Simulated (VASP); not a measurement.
# YbSn (P4/mmm) in VASP: single point with LDA

Aim: the single point of YbSn with LDA.

Everything below comes from runs of VASP 6.6.1. Logs are shortened: lines on timing, memory, paths and dates and some standing lists are left out, and cuts for length are marked.

## (1) The cell of the first run

The structure is tetragonal, space group P4/mmm (No. 123). Conventional cell: a = 3.507 Å, b = 3.507 Å, c = 4.400 Å, α = 90.00°, β = 90.00°, γ = 90.00°. Yb (site symmetry 4/mmm) has 8 Sn at 3.32 Å and 6 Yb at 3.51 to 4.40 Å within 4.4 Å. Sn (site symmetry 4/mmm) has 8 Yb at 3.32 Å and 6 Sn at 3.51 to 4.40 Å within 4.4 Å.

## (2) Single point, LDA

INCAR reads:

```
SYSTEM = YbSn
PREC = Accurate ; ENCUT = 520
EDIFF = 1E-7 ; ISMEAR = 1
SIGMA = 0.15 ; LREAL = .False.
LASPH = .True. ; NELM = 60
ALGO = Normal ; ISIF = 2
LWAVE = .False. ; LCHARG = .True.
GGA = CA ; LELF = .True.
LVHAR = .True. ; NBANDS = 26
```

KPOINTS reads:

```
regular mesh
0
Gamma
  6 6 5
  0 0 0
```

POSCAR reads:

```
YbSn
1.0
    3.5072500000      0.0000000000      0.0000000000
    0.0000000000      3.5072500000      0.0000000000
    0.0000000000      0.0000000000      4.4000000000
Yb Sn
1 1
Direct
    0.5000000000      0.5000000000      0.5000000000
    0.0000000000      0.0000000000      0.0000000000
```

Potentials or basis: VASP PAW PBE potentials, release 64 (Yb, Sn_d).

On the command line:

```console
$ cat potpaw_PBE.64/Yb/POTCAR potpaw_PBE.64/Sn_d/POTCAR > POTCAR
$ mpirun -np 1 vasp_std > vasp.out
```

OUTCAR:

```text
SYSTEM = YbSn
   PREC = Accurate
   ENCUT = 520
   EDIFF = 1E-7
   ISMEAR = 1
   LREAL = .False.
   LASPH = .True.
   NELM = 60
   ISIF = 2
   GGA = CA

 ion  position               nearest neighbor table
   1  0.500  0.500  0.500-   2 3.32   2 3.32   2 3.32   2 3.32   2 3.32   2 3.32   2 3.32   2 3.32

   2  0.000  0.000  0.000-   1 3.32   1 3.32   1 3.32   1 3.32   1 3.32   1 3.32   1 3.32   1 3.32

  LATTYP: Found a simple tetragonal cell.
 ALAT       =     3.5072500000
 C/A-ratio  =     1.2545441585

  Lattice vectors:

 A1 = (   3.5072500000,   0.0000000000,   0.0000000000)
 A2 = (   0.0000000000,   3.5072500000,   0.0000000000)
 A3 = (   0.0000000000,   0.0000000000,   4.4000000000)

Analysis of symmetry for initial positions (statically):
=====================================================================
 Subroutine PRICEL returns:
 Original cell was already a primitive cell.

 Routine SETGRP: Setting up the symmetry group for a
 simple tetragonal supercell.

 Subroutine GETGRP returns: Found 16 space group operations
 (whereof 16 operations were pure point group operations)
 out of a pool of 16 trial point group operations.

The static configuration has the point symmetry D_4h.

Analysis of symmetry for dynamics (positions and initial velocities):
=====================================================================
 Subroutine PRICEL returns:
 Original cell was already a primitive cell.

 Routine SETGRP: Setting up the symmetry group for a
 simple tetragonal supercell.

 Subroutine GETGRP returns: Found 16 space group operations
 (whereof 16 operations were pure point group operations)
 out of a pool of 16 trial point group operations.

The dynamic configuration has the point symmetry D_4h.

 Subroutine INISYM returns: Found 16 space group operations
 (whereof 16 operations are pure point group operations),
 and found     1 'primitive' translations

----------------------------------------------------------------------------------------

                                     Primitive cell

  volume of cell :      54.1235

  direct lattice vectors                    reciprocal lattice vectors
     3.507250000  0.000000000  0.000000000     0.285123672  0.000000000  0.000000000
     0.000000000  3.507250000  0.000000000     0.000000000  0.285123672  0.000000000
     0.000000000  0.000000000  4.400000000     0.000000000  0.000000000  0.227272727

  length of vectors
     3.507250000  3.507250000  4.400000000     0.285123672  0.285123672  0.227272727

  position of ions in fractional coordinates (direct lattice)
     0.500000000  0.500000000  0.500000000
     0.000000000  0.000000000  0.000000000

  ion indices of the primitive-cell ions
   primitive index   ion index
                 1           1
                 2           2

----------------------------------------------------------------------------------------

 KPOINTS: regular mesh

Automatic generation of k-mesh.
 Grid dimensions read from file:
 generate k-points for:    6    6    5

 Generating k-lattice:

  Cartesian coordinates                     Fractional coordinates (reciprocal lattice)
     0.047520612  0.000000000  0.000000000     0.166666667  0.000000000  0.000000000
     0.000000000  0.047520612  0.000000000     0.000000000  0.166666667  0.000000000
     0.000000000  0.000000000  0.045454545     0.000000000  0.000000000  0.200000000

  Length of vectors
     0.047520612  0.047520612  0.045454545

  Shift w.r.t. Gamma in fractional coordinates (k-lattice)
     0.000000000  0.000000000  0.000000000

 Subroutine IBZKPT returns following result:
 ===========================================

 Found     30 irreducible k-points:

 Following reciprocal coordinates:
            Coordinates               Weight
  0.000000  0.000000  0.000000      1.000000
  0.166667  0.000000  0.000000      4.000000
  0.333333  0.000000  0.000000      4.000000
  0.500000  0.000000  0.000000      2.000000
  0.166667  0.166667  0.000000      4.000000
  0.333333  0.166667  0.000000      8.000000
[... 16 lines left out ...]
  0.333333  0.000000  0.400000      8.000000
  0.500000  0.000000  0.400000      4.000000
 [... further k-points ...]
   k-points           NKPTS =     30   k-points in BZ     NKDIM =     30   number of bands    NBANDS=     26
   number of dos      NEDOS =    301   number of ions     NIONS =      2
   total plane-waves  NPLWV =  28224
   dimension x,y,z NGX =    28 NGY =   28 NGZ =   36
   dimension x,y,z NGXF=    56 NGYF=   56 NGZF=   72
   ions per type =               1   1
   NGX,Y,Z   is equivalent  to a cutoff of  13.27, 13.27, 13.60 a.u.
   NGXF,Y,Z  is equivalent  to a cutoff of  26.54, 26.54, 27.20 a.u.
 SYSTEM =  YbSn
   PREC   = accura    normal or accurate (medium, high low for compatibility)
   ISTART =      0    job   : 0-new  1-cont  2-samecut
   ICHARG =      2    charge: 1-file 2-atom 10-const
   ISPIN  =      1    spin polarized calculation?
   LNONCOLLINEAR =      F non collinear calculations
   LSORBIT =      F    spin-orbit coupling
   LASPH  =      T    aspherical Exc in radial PAW
   ENCUT  =  520.0 eV  38.22 Ry    6.18 a.u.   6.52  6.52  8.18*2*pi/ulx,y,z
   NELM   =     60;   NELMIN=  2; NELMDL= -5     # of ELM steps
   EDIFF  = 0.1E-06   stopping-criterion for ELM
   LREAL  =      F    real-space projection
   EDIFFG = 0.1E-05   stopping-criterion for IOM
   NSW    =      0    number of steps for IOM
   IBRION =     -1    ionic relax: 0-MD 1-quasi-New 2-CG
   NFREE  =      0    steps in history (QN), initial steepest desc. (CG)
   ISIF   =      2    stress and relaxation
   ISYM   =      2    0-nonsym 1-usesym 2-fastsym
   POTIM  = 0.5000    time-step for ionic-motion
   TEBEG  =    0.0;   TEEND  =   0.0 temperature during run
   PSTRESS=    0.0 pullay stress
   NELECT =      38.0000    total number of electrons
   NUPDOWN=      -1.0000    fix difference up-down
   EMIN   =  10.00;   EMAX   =-10.00  energy-range for DOS
   EFERMI =   0.00;   METHOD = LEGACY
   ISMEAR =     1;   SIGMA  =   0.15  broadening in eV -4-tet -1-fermi 0-gaus
   EFERMI_NEDOS =   21; number of points for ismear=-14 and -15
   IALGO  =     38    algorithm
   IMIX   =      4    mixing-type and parameters
     AMIX     =   0.40;   BMIX     =  1.00
     AMIX_MAG =   1.60;   BMIX_MAG =  1.00
  volume/ion in A,a.u.               =      27.06       182.62
  Fermi-wavevector in a.u.,A,eV,Ry     =   1.455037  2.749621 28.805332  2.117132
  Thomas-Fermi vector in A             =   2.572118
   LORBIT       =      0    0 simple, 1 ext, 2 COOP (PROOUT), +10 PAW based schemes
   GGA     = CA    functional components
   LHFCALC =     F    Hartree Fock is set to
   AEXX    =    0.0000 exact exchange contribution
   IVDW    =     0    specifies the selected vdW correction
   LEPSILON=     F    determine dielectric tensor
   LRPA    =     F    only Hartree local field effects (RPA)
 non-spin polarized calculation
 Methfessel and Paxton  Order N= 1 SIGMA  =   0.15
  energy-cutoff  :      520.00
  volume of cell :       54.12
 maximum number of plane-waves:      1476
 NGX is ok and might be reduce to    28
   NGX = 13   NGY = 13   NGZ = 17

 number of electron      38.0000001 magnetization

 Free energy of the ion-electron system (eV)
  ---------------------------------------------------
  ext. energy  EPLUGINS =         0.00000000
  ---------------------------------------------------
  free energy    TOTEN  =       -10.02902030 eV

  energy without entropy =      -10.03568064  energy(sigma->0) =      -10.03124041

 E-fermi :   4.9949     XC(G=0): -10.8586

 val. band max:        4.9855458409   @ k =   0.1667   0.0000   0.0000
 cond. band min:       5.0097338119   @ k =   0.1667   0.1667   0.0000
 fundamental gap:      0.0241879710
 Fermi energy:         4.9948661649

 k-point     1 :       0.0000    0.0000    0.0000
  band No.  band energies     occupation
      1     -46.3151      2.00000
      2     -18.8591      2.00000
      3     -18.7151      2.00000
      4     -18.7151      2.00000
      5     -15.9967      2.00000
      6     -15.9010      2.00000
[... 18 lines left out ...]
     25       9.7320      0.00000
     26      11.0929      0.00000

 k-point     2 :       0.1667    0.0000    0.0000
  band No.  band energies     occupation
      1     -46.3119      2.00000
      2     -18.8527      2.00000
      3     -18.8015      2.00000
      4     -18.7087      2.00000
      5     -15.9778      2.00000
      6     -15.9072      2.00000
[... 18 lines left out ...]
     25      11.1762      0.00000
     26      11.2310      0.00000

 k-point     3 :       0.3333    0.0000    0.0000
  band No.  band energies     occupation
      1     -46.3057      2.00000
      2     -18.9693      2.00000
      3     -18.8401      2.00000
      4     -18.6960      2.00000
      5     -15.9473      2.00000
      6     -15.9196      2.00000
[... 18 lines left out ...]
     25      11.9073      0.00000
     26      12.0763      0.00000

 k-point     4 :       0.5000    0.0000    0.0000
  band No.  band energies     occupation
      1     -46.3025      2.00000
      2     -19.0508      2.00000
      3     -18.8338      2.00000
      4     -18.6896      2.00000
      5     -15.9359      2.00000
      6     -15.9258      2.00000
[... 18 lines left out ...]
     25      12.2150      0.00000
     26      12.8190      0.00000
[... 496 lines left out ...]
      1     -46.3115      2.00000
      2     -18.8902      2.00000
      3     -18.8008      2.00000
      4     -18.7099      2.00000
      5     -15.9775      2.00000
      6     -15.9087      2.00000
[... 18 lines left out ...]
     25      12.6151      0.00000
     26      12.7830      0.00000

 k-point    23 :       0.3333    0.0000    0.4000
  band No.  band energies     occupation
      1     -46.3052      2.00000
      2     -18.9615      2.00000
      3     -18.8661      2.00000
      4     -18.6925      2.00000
      5     -15.9469      2.00000
      6     -15.9246      2.00000
[... 18 lines left out ...]
     25      11.5850      0.00000
     26      11.6545      0.00000

 k-point    24 :       0.5000    0.0000    0.4000
  band No.  band energies     occupation
      1     -46.3021      2.00000
      2     -19.0397      2.00000
      3     -18.8542      2.00000
      4     -18.6837      2.00000
      5     -15.9351      2.00000
      6     -15.9326      2.00000
[... 18 lines left out ...]
     25      10.3915      0.00000
     26      12.6968      0.00000

 [... further k-points ...]

------------------------ aborting loop because EDIFF is reached ----------------------------------------

  FORCE on cell =-STRESS in cart. coord.  units (eV):
  Direction    XX          YY          ZZ          XY          YZ          ZX
  --------------------------------------------------------------------------------------
  -------------------------------------------------------------------------------------
  Total       -1.8300704     -1.8300704     -1.2175020      0.0000000      0.0000000      0.0000000
  in kB      -54.1741694    -54.1741694    -36.0407756      0.0000000      0.0000000      0.0000000
  external PRESSURE =     -48.1297048 kB  Pullay stress =       0.0000000 kB

 VOLUME and BASIS-vectors are now :
 -----------------------------------------------------------------------------
  energy-cutoff  :      520.00
  volume of cell :       54.12
      direct lattice vectors                 reciprocal lattice vectors
     3.507250000  0.000000000  0.000000000     0.285123672  0.000000000  0.000000000
     0.000000000  3.507250000  0.000000000     0.000000000  0.285123672  0.000000000
     0.000000000  0.000000000  4.400000000     0.000000000  0.000000000  0.227272727

 POSITION                                       TOTAL-FORCE (eV/Angst)
 -----------------------------------------------------------------------------------
      1.75362      1.75362      2.20000         0.000000      0.000000      0.000000
      0.00000      0.00000      0.00000         0.000000      0.000000      0.000000
 -----------------------------------------------------------------------------------
    total drift:                                0.000000      0.000000      0.000000

  FREE ENERGIE OF THE ION-ELECTRON SYSTEM (eV)
  ---------------------------------------------------
  free  energy   TOTEN  =       -10.0290202989 eV

  energy  without entropy=      -10.0356806399  energy(sigma->0) =      -10.03124041
```

Run time: 95 s. Hardware: 1 thread of AMD EPYC 9R14 (Zen 4), shared host; peak memory 0.16 GiB.

Results:

```
Free energy            : -10.0290 eV
Pressure               : -4.8 GPa
Band gap on the k mesh : zero (bands 19 and 20 overlap by 1.20 eV)
```

Levels at points of the mesh, in eV from the Fermi level:
```csv
k point,band 17,band 18,band 19,band 20,band 21,band 22
"(0.00, 0.00, 0.00)",-0.37,-0.36,0.12,0.69,3.22,3.22
"(0.50, 0.00, 0.00)",-0.35,-0.33,-0.29,1.15,2.25,4.61
"(0.50, 0.50, 0.00)",-0.33,-0.24,-0.24,0.30,1.99,1.99
```

Caveat: the cell stands under tension; the PAW data sets were made with another functional, which shifts forces and pressure a little; spin-orbit coupling is left out, which moves the levels of the heavy elements. Spin polarisation is off, so any magnetic state and its effect on volume and gap are missing.
